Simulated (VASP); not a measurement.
# GeRh (Pnma) in VASP: single point with PBE

Aim: the single point of GeRh with PBE.

All numbers are computed with VASP 6.6.1; they aren't measurements. Logs are shortened: lines on timing, memory, paths and dates and some standing lists are left out, and cuts for length are marked.

**1. The cell of the first run**

It takes space group Pnma (No. 62, orthorhombic). The conventional cell has a = 5.673 Å, b = 3.294 Å, c = 6.457 Å, α = 90.00°, β = 90.00°, γ = 90.00°. Ge (site symmetry m) has 6 Rh at 2.47 to 2.56 Å and 4 Ge at 2.85 to 3.29 Å within 3.3 Å. Within 3.3 Å of Rh (site symmetry m) lie 6 Ge at 2.47 to 2.56 Å and 6 Rh at 2.90 to 3.29 Å.

**2. Single point, PBE**

INCAR reads:

```
PREC = Accurate
ENCUT = 520
EDIFF = 1E-6
ISMEAR = 0
SIGMA = 0.1
LREAL = False
LASPH = True
NELM = 100
ALGO = Fast
ISIF = 2
LWAVE = False
LCHARG = False
GGA = PE
NBANDS = 68
```

KPOINTS reads:

```
Automatic mesh
0
Gamma
  4 6 4
```

POSCAR reads:

```
GeRh
1.0
    5.6727032700      0.0000000000      0.0000000000
    0.0000000000      3.2939083600      0.0000000000
    0.0000000000      0.0000000000      6.4574999800
Ge Rh
4 4
Direct
    0.8082609200      0.7500000000      0.4364256000
    0.1917390700      0.2500000000      0.5635743700
    0.3082609500      0.7500000000      0.0635743900
    0.6917390800      0.2500000000      0.9364256300
    0.9954449500      0.7500000000      0.7966168500
    0.0045550200      0.2500000000      0.2033831200
    0.4954449800      0.7500000000      0.7033831500
    0.5045550500      0.2500000000      0.2966168800
```

Potentials or basis: VASP PAW PBE potentials, release 64 (Ge_d, Rh_pv).

Command:

```bash
$ cat potpaw_PBE.64/Ge_d/POTCAR potpaw_PBE.64/Rh_pv/POTCAR > POTCAR
$ mpirun -np 1 vasp_std > vasp.out
```

OUTCAR:

```text
PREC = Accurate
   ENCUT = 520
   EDIFF = 1E-6
   ISMEAR = 0
   LREAL = False
   LASPH = True
   NELM = 100
   ISIF = 2
   GGA = PE

 ion  position               nearest neighbor table
   1  0.808  0.750  0.436-   7 2.47   6 2.49   6 2.49   8 2.55   8 2.55   5 2.56   2 2.85   2 2.85

   2  0.192  0.250  0.564-   8 2.47   5 2.49   5 2.49   7 2.55   7 2.55   6 2.56   1 2.85   1 2.85

   3  0.308  0.750  0.064-   5 2.47   8 2.49   8 2.49   6 2.55   6 2.55   7 2.56   4 2.85   4 2.85

   4  0.692  0.250  0.936-   6 2.47   7 2.49   7 2.49   5 2.55   5 2.55   8 2.56   3 2.85   3 2.85

   5  0.995  0.750  0.797-   3 2.47   2 2.49   2 2.49   4 2.55   4 2.55   1 2.56   7 2.90   7 2.90
                             6 3.10   6 3.10
   6  0.005  0.250  0.203-   4 2.47   1 2.49   1 2.49   3 2.55   3 2.55   2 2.56   8 2.90   8 2.90
                             5 3.10   5 3.10
   7  0.495  0.750  0.703-   1 2.47   4 2.49   4 2.49   2 2.55   2 2.55   3 2.56   5 2.90   5 2.90
                             8 3.10   8 3.10
   8  0.505  0.250  0.297-   2 2.47   3 2.49   3 2.49   1 2.55   1 2.55   4 2.56   6 2.90   6 2.90
                             7 3.10   7 3.10

  LATTYP: Found a simple orthorhombic cell.
 ALAT       =     3.2939083600
 B/A-ratio  =     1.7221800518
 C/A-ratio  =     1.9604370475

  Lattice vectors:

 A1 = (   0.0000000000,  -3.2939083600,   0.0000000000)
 A2 = (   5.6727032700,   0.0000000000,   0.0000000000)
 A3 = (   0.0000000000,   0.0000000000,   6.4574999800)

Analysis of symmetry for initial positions (statically):
=====================================================================
 Subroutine PRICEL returns:
 Original cell was already a primitive cell.

 Routine SETGRP: Setting up the symmetry group for a
 simple orthorhombic supercell.

 Subroutine GETGRP returns: Found  8 space group operations
 (whereof  2 operations were pure point group operations)
 out of a pool of  8 trial point group operations.

The static configuration has the point symmetry S_2 .
 The point group associated with its full space group is D_2h.

Analysis of symmetry for dynamics (positions and initial velocities):
=====================================================================
 Subroutine PRICEL returns:
 Original cell was already a primitive cell.

 Routine SETGRP: Setting up the symmetry group for a
 simple orthorhombic supercell.

 Subroutine GETGRP returns: Found  8 space group operations
 (whereof  2 operations were pure point group operations)
 out of a pool of  8 trial point group operations.

The dynamic configuration has the point symmetry S_2 .
 The point group associated with its full space group is D_2h.

 Subroutine INISYM returns: Found  8 space group operations
 (whereof  2 operations are pure point group operations),
 and found     1 'primitive' translations

----------------------------------------------------------------------------------------

                                     Primitive cell

  volume of cell :     120.6607

  direct lattice vectors                    reciprocal lattice vectors
     5.672703270  0.000000000  0.000000000     0.176282797  0.000000000  0.000000000
     0.000000000  3.293908360  0.000000000     0.000000000  0.303590717  0.000000000
     0.000000000  0.000000000  6.457499980     0.000000000  0.000000000  0.154858692

  length of vectors
     5.672703270  3.293908360  6.457499980     0.176282797  0.303590717  0.154858692

  position of ions in fractional coordinates (direct lattice)
     0.808260920  0.750000000  0.436425600
     0.191739070  0.250000000  0.563574370
     0.308260950  0.750000000  0.063574390
     0.691739080  0.250000000  0.936425630
     0.995444950  0.750000000  0.796616850
     0.004555020  0.250000000  0.203383120
     0.495444980  0.750000000  0.703383150
     0.504555050  0.250000000  0.296616880

  ion indices of the primitive-cell ions
   primitive index   ion index
                 1           1
                 2           2
                 3           3
                 4           4
                 5           5
                 6           6
                 7           7
                 8           8

----------------------------------------------------------------------------------------

 KPOINTS: Automatic mesh

Automatic generation of k-mesh.
 Grid dimensions read from file:
 generate k-points for:    4    6    4

 Generating k-lattice:

  Cartesian coordinates                     Fractional coordinates (reciprocal lattice)
     0.044070699  0.000000000  0.000000000     0.250000000  0.000000000  0.000000000
     0.000000000  0.050598453  0.000000000     0.000000000  0.166666667  0.000000000
     0.000000000  0.000000000  0.038714673     0.000000000  0.000000000  0.250000000

  Length of vectors
     0.044070699  0.050598453  0.038714673

  Shift w.r.t. Gamma in fractional coordinates (k-lattice)
     0.000000000  0.000000000  0.000000000

 Subroutine IBZKPT returns following result:
 ===========================================

 Found     36 irreducible k-points:

 Following reciprocal coordinates:
            Coordinates               Weight
  0.000000  0.000000  0.000000      1.000000
  0.250000  0.000000  0.000000      2.000000
  0.500000  0.000000  0.000000      1.000000
  0.000000  0.166667  0.000000      2.000000
  0.250000  0.166667  0.000000      4.000000
  0.500000  0.166667  0.000000      2.000000
[... 16 lines left out ...]
  0.250000  0.500000  0.250000      4.000000
  0.500000  0.500000  0.250000      2.000000
 [... further k-points ...]
   k-points           NKPTS =     36   k-points in BZ     NKDIM =     36   number of bands    NBANDS=     68
   number of dos      NEDOS =    301   number of ions     NIONS =      8
   total plane-waves  NPLWV =  48384
   dimension x,y,z NGX =    42 NGY =   24 NGZ =   48
   dimension x,y,z NGXF=    84 NGYF=   48 NGZF=   96
   ions per type =               4   4
   NGX,Y,Z   is equivalent  to a cutoff of  12.31, 12.11, 12.36 a.u.
   NGXF,Y,Z  is equivalent  to a cutoff of  24.62, 24.23, 24.71 a.u.
 SYSTEM =  unknown system
   PREC   = accura    normal or accurate (medium, high low for compatibility)
   ISTART =      0    job   : 0-new  1-cont  2-samecut
   ICHARG =      2    charge: 1-file 2-atom 10-const
   ISPIN  =      1    spin polarized calculation?
   LNONCOLLINEAR =      F non collinear calculations
   LSORBIT =      F    spin-orbit coupling
   LASPH  =      T    aspherical Exc in radial PAW
   ENCUT  =  520.0 eV  38.22 Ry    6.18 a.u.  10.55  6.12 12.01*2*pi/ulx,y,z
   NELM   =    100;   NELMIN=  2; NELMDL= -5     # of ELM steps
   EDIFF  = 0.1E-05   stopping-criterion for ELM
   LREAL  =      F    real-space projection
   EDIFFG = 0.1E-04   stopping-criterion for IOM
   NSW    =      0    number of steps for IOM
   IBRION =     -1    ionic relax: 0-MD 1-quasi-New 2-CG
   NFREE  =      0    steps in history (QN), initial steepest desc. (CG)
   ISIF   =      2    stress and relaxation
   ISYM   =      2    0-nonsym 1-usesym 2-fastsym
   POTIM  = 0.5000    time-step for ionic-motion
   TEBEG  =    0.0;   TEEND  =   0.0 temperature during run
   PSTRESS=    0.0 pullay stress
   NELECT =     116.0000    total number of electrons
   NUPDOWN=      -1.0000    fix difference up-down
   EMIN   =  10.00;   EMAX   =-10.00  energy-range for DOS
   EFERMI =   0.00;   METHOD = LEGACY
   ISMEAR =     0;   SIGMA  =   0.10  broadening in eV -4-tet -1-fermi 0-gaus
   EFERMI_NEDOS =   21; number of points for ismear=-14 and -15
   IALGO  =     68    algorithm
   IMIX   =      4    mixing-type and parameters
     AMIX     =   0.40;   BMIX     =  1.00
     AMIX_MAG =   1.60;   BMIX_MAG =  1.00
  volume/ion in A,a.u.               =      15.08       101.78
  Fermi-wavevector in a.u.,A,eV,Ry     =   1.615743  3.053311 35.519696  2.610624
  Thomas-Fermi vector in A             =   2.710441
   LORBIT       =      0    0 simple, 1 ext, 2 COOP (PROOUT), +10 PAW based schemes
   GGA     = PE    functional components
   LHFCALC =     F    Hartree Fock is set to
   AEXX    =    0.0000 exact exchange contribution
   IVDW    =     0    specifies the selected vdW correction
   LEPSILON=     F    determine dielectric tensor
   LRPA    =     F    only Hartree local field effects (RPA)
 non-spin polarized calculation
 RMM-DIIS sequential band-by-band and
 Gauss-broadening in eV      SIGMA  =   0.10
  energy-cutoff  :      520.00
  volume of cell :      120.66
 maximum number of plane-waves:      3280
   NGX = 21   NGY = 13   NGZ = 25

 number of electron     115.9999948 magnetization

 Free energy of the ion-electron system (eV)
  ---------------------------------------------------
  ext. energy  EPLUGINS =         0.00000000
  ---------------------------------------------------
  free energy    TOTEN  =       -51.31507117 eV

  energy without entropy =      -51.29049159  energy(sigma->0) =      -51.30278138

 E-fermi :   9.3697     XC(G=0): -12.8306

 val. band max:        9.3648097628   @ k =   0.5000   0.3333   0.0000
 cond. band min:       9.3980476307   @ k =   0.0000   0.5000   0.2500
 fundamental gap:      0.0332378679
 Fermi energy:         9.3697136317

 k-point     1 :       0.0000    0.0000    0.0000
  band No.  band energies     occupation
      1     -36.9360      2.00000
      2     -36.9268      2.00000
      3     -36.8144      2.00000
      4     -36.8109      2.00000
      5     -36.7678      2.00000
      6     -36.7496      2.00000
[... 60 lines left out ...]
     67      15.5546      0.00000
     68      16.0941      0.00000

 k-point     2 :       0.2500    0.0000    0.0000
  band No.  band energies     occupation
      1     -36.9124      2.00000
      2     -36.9028      2.00000
      3     -36.8205      2.00000
      4     -36.8092      2.00000
      5     -36.7895      2.00000
      6     -36.7586      2.00000
[... 60 lines left out ...]
     67      15.4050      0.00000
     68      15.8688      0.00000

 k-point     3 :       0.5000    0.0000    0.0000
  band No.  band energies     occupation
      1     -36.8589      2.00000
      2     -36.8589      2.00000
      3     -36.8454      2.00000
      4     -36.8454      2.00000
      5     -36.7922      2.00000
      6     -36.7922      2.00000
[... 1480 lines left out ...]
     67      14.4948      0.00000
     68      14.4949      0.00000

 k-point    24 :       0.5000    0.5000    0.2500
  band No.  band energies     occupation
      1     -36.8463      2.00000
      2     -36.8463      2.00000
      3     -36.8463      2.00000
      4     -36.8463      2.00000
      5     -36.7690      2.00000
      6     -36.7690      2.00000
[... 60 lines left out ...]
     67      14.9514      0.00000
     68      14.9616      0.00000

 [... further k-points ...]

------------------------ aborting loop because EDIFF is reached ----------------------------------------

  FORCE on cell =-STRESS in cart. coord.  units (eV):
  Direction    XX          YY          ZZ          XY          YZ          ZX
  --------------------------------------------------------------------------------------
  -------------------------------------------------------------------------------------
  Total        3.4652808      3.6491778      3.3624592      0.0000000      0.0000000      0.0000000
  in kB       46.0132622     48.4551136     44.6479596      0.0000000      0.0000000      0.0000000
  external PRESSURE =      46.3721118 kB  Pullay stress =       0.0000000 kB

 VOLUME and BASIS-vectors are now :
 -----------------------------------------------------------------------------
  energy-cutoff  :      520.00
  volume of cell :      120.66
      direct lattice vectors                 reciprocal lattice vectors
     5.672703270  0.000000000  0.000000000     0.176282797  0.000000000  0.000000000
     0.000000000  3.293908360  0.000000000     0.000000000  0.303590717  0.000000000
     0.000000000  0.000000000  6.457499980     0.000000000  0.000000000  0.154858692

 POSITION                                       TOTAL-FORCE (eV/Angst)
 -----------------------------------------------------------------------------------
      4.58502      2.47043      2.81822         0.001121      0.000000     -0.045082
      1.08768      0.82348      3.63928        -0.001121      0.000000      0.045082
      1.74867      2.47043      0.41053         0.001121      0.000000      0.045082
      3.92403      0.82348      6.04697        -0.001121      0.000000     -0.045082
      5.64686      2.47043      5.14415        -0.012538      0.000000      0.069201
      0.02584      0.82348      1.31335         0.012538      0.000000     -0.069201
      2.81051      2.47043      4.54210        -0.012538      0.000000     -0.069201
      2.86219      0.82348      1.91540         0.012538      0.000000      0.069201
 -----------------------------------------------------------------------------------
    total drift:                               -0.000377     -0.000005      0.000430

  FREE ENERGIE OF THE ION-ELECTRON SYSTEM (eV)
  ---------------------------------------------------
  free  energy   TOTEN  =       -51.3150711705 eV

  energy  without entropy=      -51.2904915854  energy(sigma->0) =      -51.30278138
```

Run time: 5.6 min. Hardware: 1 thread of Intel Xeon Platinum 8259CL at 2.50GHz (Skylake/Cascade Lake), shared host; peak memory 0.35 GiB.

Results:

* Free energy: -51.3151 eV
* Pressure: 4.6 GPa
* Largest force: 0.070 eV/Å
* Band gap on the k mesh: zero (bands 58 and 59 overlap by 0.31 eV)

Forces on the atoms (eV/Å):
```
Ge   0.001  0.000 -0.045
Ge  -0.001  0.000  0.045
Ge   0.001  0.000  0.045
Ge  -0.001  0.000 -0.045
Rh  -0.013  0.000  0.069
Rh   0.013  0.000 -0.069
Rh  -0.013  0.000 -0.069
Rh   0.013  0.000  0.069
```

Caveat: the cell stands under pressure.

The gap in the log of VASP goes by the Fermi energy; the results here count the filled bands.